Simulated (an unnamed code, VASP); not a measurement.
# Cross-check of WC between VASP and the unnamed code, part 2 of 2

Wanted: the spread between two codes on one cell, functional and k mesh. The cell is taken from a series of runs on this material, whose earlier steps may have relaxed, scaled, displaced or heated it; both programs get it as it stands.

VASP 6.6.1 and the unnamed code.

So far: Set-up; the unnamed code: zone-centre phonons, PBEsol.

## (3) VASP: zone-centre phonons, PBEsol

Level of this step: PBEsol; plane waves and PAW (W, C) (VASP).

The same cell, functional, mesh and smearing now go to VASP, with its own data sets.

Lines of VASP's logs that name or quote its potential files are left out.

Contents of INCAR:

```
SYSTEM = WC
PREC = Accurate
ENCUT = 600
EDIFF = 1E-08
NELM = 120
ISMEAR = 1
SIGMA = 0.15
LREAL = .FALSE.
ALGO = Normal
GGA = PS
NBANDS = 11
LASPH = .TRUE.
LORBIT = 11
LWAVE = .FALSE.
LCHARG = .FALSE.
ISIF = 2
IBRION = 8
GGA_COMPAT = .FALSE.
KPAR = 2
```

Contents of POSCAR:

```
WC
1.0
    0.0000000000      2.1726318679      2.1726318679
    2.1726318679      0.0000000000      2.1726318679
    2.1726318679      2.1726318679      0.0000000000
W C
1 1
Direct
    0.0000000000      0.0000000000      0.0000000000
    0.5000000000      0.5000000000      0.5000000000
```

Contents of KPOINTS:

```
Automatic mesh
0
Gamma
16 16 16
0 0 0
```

PAW data sets: W and C (PBE family, release 64).

Command:

```
mpirun -np 2 vasp_std
```

Numbers of over 12 decimals in the logs are rounded to 6 here.

Output:

```text
[banner, memory and clock lines left out]
running    2 mpi-ranks, on    1 nodes
 distrk:  each k-point on    1 cores,    2 groups
 distr:  one band on    1 cores,    1 groups

 POSCAR found type information on POSCAR W C
 POSCAR found :  2 types and       2 ions
|                                                                             |
|               ----> ADVICE to this user running VASP <----                  |
|                                                                             |
|     You enforced a specific xc type in the INCAR file but a different       |
|     [... a line on the potential file left out ...]
|     I HOPE YOU KNOW WHAT YOU ARE DOING!                                     |
|                                                                             |

 LDA part: xc-table for (Slater+PW92), standard interpolation
 POSCAR, INCAR and KPOINTS ok, starting setup
 FFT: planning ... GRIDC
 FFT: planning ... GRID_SOFT
 FFT: planning ... GRID
 WAVECAR not read
 entering main loop
       N       E                     dE             d eps       ncg     rms          rms(c)
DAV:   1     0.285985071527E+02    0.28599E+02   -0.54490E+03  3190   0.924E+02
DAV:   2    -0.240790502035E+02   -0.52678E+02   -0.49860E+02  3613   0.212E+02
DAV:   3    -0.263945485275E+02   -0.23155E+01   -0.22740E+01  3918   0.366E+01
DAV:   4    -0.264151984921E+02   -0.20650E-01   -0.20573E-01  3483   0.386E+00
DAV:   5    -0.264153128538E+02   -0.11436E-03   -0.11434E-03  3923   0.261E-01    0.348E+01
DAV:   6    -0.231694007552E+02    0.32459E+01   -0.15447E+01  3688   0.242E+01    0.114E+01
DAV:   7    -0.231007963444E+02    0.68604E-01   -0.71912E-01  3283   0.668E+00    0.870E+00
DAV:   8    -0.230630744264E+02    0.37722E-01   -0.12164E-01  3609   0.256E+00    0.253E+00
DAV:   9    -0.230556768246E+02    0.73976E-02   -0.20289E-02  3389   0.919E-01    0.268E-01
DAV:  10    -0.230555216912E+02    0.15513E-03   -0.93104E-04  3776   0.281E-01    0.254E-01
DAV:  11    -0.230555066908E+02    0.15000E-04   -0.73740E-05  3526   0.598E-02    0.547E-03
DAV:  12    -0.230555023431E+02    0.43477E-05   -0.26891E-06  3691   0.106E-02    0.284E-02
DAV:  13    -0.230555022707E+02    0.72349E-07   -0.10206E-06  3876   0.794E-03    0.168E-03
DAV:  14    -0.230555022701E+02    0.68565E-09   -0.19409E-08  3221   0.125E-03
   1 F= -.23055502E+02 E0= -.23055324E+02  d E =-.536086E-03
 Linear response reoptimize wavefunctions to high precision
DAV:   1    -0.230555022926E+02   -0.22559E-07   -0.32773E-09  3225   0.400E-04
DAV:   2    -0.230555022926E+02   -0.11028E-10   -0.12673E-10  1931   0.106E-04
 Linear response DOF=           2
 Linear response progress:
  Degree of freedom:   1/  2
       N       E                     dE             d eps       ncg     rms          rms(c)
RMM:   1    -0.111097925684E+00   -0.11110E+00   -0.77321E-02 15289   0.194E+00
RMM:   2    -0.110115649311E+00    0.98228E-03   -0.25610E-03 11849   0.368E-01    0.140E-01
RMM:   3    -0.109605830546E+00    0.50982E-03   -0.19766E-04 12237   0.950E-02    0.781E-02
RMM:   4    -0.109494603912E+00    0.11123E-03   -0.30847E-04 12070   0.113E-01    0.114E-02
RMM:   5    -0.109522185368E+00   -0.27581E-04   -0.27162E-06 12796   0.124E-02    0.289E-03
RMM:   6    -0.109533146312E+00   -0.10961E-04   -0.62587E-08 12686   0.181E-03    0.812E-04
RMM:   7    -0.109534219762E+00   -0.10735E-05   -0.17994E-08 12442   0.794E-04    0.104E-04
RMM:   8    -0.109533838922E+00    0.38084E-06   -0.15294E-09 13018   0.120E-04    0.332E-05
RMM:   9    -0.109533580420E+00    0.25850E-06   -0.18553E-09 13096   0.459E-05    0.433E-06
RMM:  10    -0.109533583129E+00   -0.27085E-08    0.35387E-10 13278   0.280E-05    0.132E-06
 first order change of Fermi-energy   0.38137E-03
 force on displaced ion       1 direction 1 :  -7.431   0.000   0.000
 Linear response progress:
  Degree of freedom:   2/  2
       N       E                     dE             d eps       ncg     rms          rms(c)
RMM:   1    -0.122804667753E+00   -0.12280E+00    0.36865E-02 17482   0.211E+00
RMM:   2    -0.120517374659E+00    0.22873E-02   -0.25793E-03 11903   0.460E-01    0.174E-01
RMM:   3    -0.120768887644E+00   -0.25151E-03   -0.63416E-04 11123   0.164E-01    0.839E-02
RMM:   4    -0.121693185790E+00   -0.92430E-03   -0.43565E-04 11163   0.132E-01    0.183E-02
RMM:   5    -0.121692392143E+00    0.79365E-06   -0.60734E-06 12477   0.200E-02    0.150E-03
RMM:   6    -0.121709507509E+00   -0.17115E-04   -0.20633E-07 12254   0.291E-03    0.608E-04
RMM:   7    -0.121705768895E+00    0.37386E-05   -0.56592E-09 12631   0.613E-04    0.126E-04
RMM:   8    -0.121706881380E+00   -0.11125E-05    0.50038E-09 12724   0.147E-04    0.181E-05
RMM:   9    -0.121706887947E+00   -0.65672E-08   -0.10319E-09 13026   0.414E-05    0.352E-06
 first order change of Fermi-energy   0.19054E-03
 force on displaced ion       2 direction 1 :  -7.430   0.000   0.000
 Linear response finished
```

OUTCAR, selected parts (step 3):

```text
ion  position               nearest neighbor table
   1  0.000  0.000  0.000-   2 2.17   2 2.17   2 2.17   2 2.17   2 2.17   2 2.17
   2  0.500  0.500  0.500-   1 2.17   1 2.17   1 2.17   1 2.17   1 2.17   1 2.17

  LATTYP: Found a face centered cubic cell.
 ALAT       =     4.3452637358

 Subroutine GETGRP returns: Found 48 space group operations
 (whereof 48 operations were pure point group operations)

The static configuration has the point symmetry O_h .

 Found    145 irreducible k-points:

   k-points           NKPTS =    145   k-points in BZ     NKDIM =    145   number of bands    NBANDS=     11

   dimension x,y,z NGX =    28 NGY =   28 NGZ =   28
   dimension x,y,z NGXF=    56 NGYF=   56 NGZF=   56

   ENCUT  =  600.0 eV  44.10 Ry    6.64 a.u.   6.14  6.14  6.14*2*pi/ulx,y,z

   NELECT =      10.0000    total number of electrons

 k-points in reciprocal lattice and weights: Automatic mesh
   0.00000000  0.00000000  0.00000000       0.000
   0.06250000  0.00000000  0.00000000       0.002
   0.12500000  0.00000000  0.00000000       0.002
   0.18750000  0.00000000  0.00000000       0.002
   0.25000000  0.00000000  0.00000000       0.002
   0.31250000  0.00000000  0.00000000       0.002
   0.37500000  0.00000000  0.00000000       0.002
   0.43750000  0.00000000  0.00000000       0.002
   0.50000000  0.00000000  0.00000000       0.001
[...]
-0.31250000  0.50000000  0.18750000       0.003
  -0.25000000  0.50000000  0.25000000       0.001

 average (electrostatic) potential at core
       1 -36.8033       2 -46.0089

  Total        0.0320170      0.0320170      0.0320170     -0.0000000      0.0000000      0.0000000
  in kB        2.5009370      2.5009370      2.5009370     -0.0000000      0.0000000      0.0000000
  external PRESSURE =       2.5009370 kB  Pullay stress =       0.0000000 kB

  energy-cutoff  :      600.00
  volume of cell :       20.51
      direct lattice vectors                 reciprocal lattice vectors
     0.000000000  2.172631868  2.172631868    -0.230135628  0.230135628  0.230135628
     2.172631868  0.000000000  2.172631868     0.230135628 -0.230135628  0.230135628
     2.172631868  2.172631868  0.000000000     0.230135628  0.230135628 -0.230135628

 POSITION                                       TOTAL-FORCE (eV/Angst)
 -----------------------------------------------------------------------------------
      0.00000      0.00000      0.00000         0.000000     -0.000000      0.000000
      2.17263      2.17263      2.17263        -0.000000      0.000000     -0.000000
 -----------------------------------------------------------------------------------
    total drift:                                0.000000      0.000000      0.000000

 Eigenvectors and eigenvalues of the dynamical matrix
 ----------------------------------------------------

   1 f  =   12.691330 THz    79.741977 2PiTHz  423.337196 cm-1    52.487099 meV
             X         Y         Z           dx          dy          dz
      0.000000  0.000000  0.000000     0.000000   -0.247648    0.000000
      2.172632  2.172632  2.172632     0.000000    0.968850    0.000000

   2 f  =   12.691330 THz    79.741977 2PiTHz  423.337196 cm-1    52.487099 meV
             X         Y         Z           dx          dy          dz
      0.000000  0.000000  0.000000     0.000000    0.000000   -0.247648
      2.172632  2.172632  2.172632     0.000000    0.000000    0.968850

   3 f  =   12.691330 THz    79.741977 2PiTHz  423.337196 cm-1    52.487099 meV
             X         Y         Z           dx          dy          dz
      0.000000  0.000000  0.000000     0.247648    0.000000    0.000000
      2.172632  2.172632  2.172632    -0.968850    0.000000    0.000000

   4 f/i=    0.000147 THz     0.000923 2PiTHz    0.004897 cm-1     0.000607 meV
             X         Y         Z           dx          dy          dz
      0.000000  0.000000  0.000000     0.036385   -0.056514    0.966516
      2.172632  2.172632  2.172632     0.009300   -0.014446    0.247052

   5 f/i=    0.000147 THz     0.000923 2PiTHz    0.004897 cm-1     0.000607 meV
             X         Y         Z           dx          dy          dz
      0.000000  0.000000  0.000000    -0.331200    0.908118    0.065568
      2.172632  2.172632  2.172632    -0.084658    0.232124    0.016760

   6 f/i=    0.000147 THz     0.000923 2PiTHz    0.004897 cm-1     0.000607 meV
             X         Y         Z           dx          dy          dz
      0.000000  0.000000  0.000000    -0.909755   -0.332864    0.014785
      2.172632  2.172632  2.172632    -0.232543   -0.085084    0.003779

 ELASTIC MODULI CONTR FROM IONIC RELAXATION (kBar)
 Direction    XX          YY          ZZ          XY          YZ          ZX
 --------------------------------------------------------------------------------
 XX           0.0000      0.0000      0.0000      0.0000      0.0000      0.0000
 YY           0.0000      0.0000      0.0000      0.0000      0.0000      0.0000
 ZZ           0.0000      0.0000      0.0000      0.0000      0.0000      0.0000
 XY           0.0000      0.0000      0.0000      0.0000      0.0000      0.0000
 YZ           0.0000      0.0000      0.0000      0.0000      0.0000      0.0000
 ZX           0.0000      0.0000      0.0000      0.0000      0.0000      0.0000
 --------------------------------------------------------------------------------
```

## (4) Differences

Known differences besides the potentials themselves: VASP's run holds the zone centre alone; the data sets hold 18 valence electrons in the unnamed code (on its default PAW (the set named soft_2) files) and 10 in VASP; the cutoff is 420 eV in the unnamed code and 600 eV in VASP; the unnamed code makes its cores anew for this functional, VASP keeps those of its PBE data sets. Total energies have different zeros and are not compared.

Both answers:

```tsv
quantity	unnamed code	VASP	difference
optical mode 1 to 3 (cm⁻¹)	413.0	423.3	-2.43 %
```

Modes are paired by rising frequency, not by their patterns, so a pair may set unlike modes beside each other; they are those without the splitting of longitudinal modes.

## (5) What came out

| Item | Value |
| --- | --- |
| r.m.s. difference of the optical zone-centre modes, each program's sorted by frequency (zone-centre phonons, PBEsol) | 10 cm⁻¹ |
| difference in optical mode 1 to 3 (zone-centre phonons, PBEsol) | -2.4 % |

What this shows: The r.m.s. difference of the optical zone-centre modes, each program's sorted by frequency is 10 cm⁻¹ (zone-centre phonons, PBEsol). The data sets hold unlike numbers of valence electrons (18 in the unnamed code and 10 in VASP), so part of the differences may come from the potentials. Among the rows given in per cent, the largest difference of the zone-centre phonons, PBEsol pair is in optical mode 1 to 3, -2.4 %. Such differences can come from data sets, numerical settings and the points named under the comparisons, not from the functional's error against experiment.

[Lines on the potential files, build, host, timing and source positions are cut from VASP's logs without a mark.]

[Logs are printed without paths, hosts, clocks, repeated set-up lines and the standing remarks that a program may print on its own settings, such as how far it seeks lower states.]

[Hosts, paths, dates, database ids (printed as entryN), source tags and the programs' standing remarks are cut or masked in the printed files.]

[VASP runs that did not converge can be left out without a line of their own.]
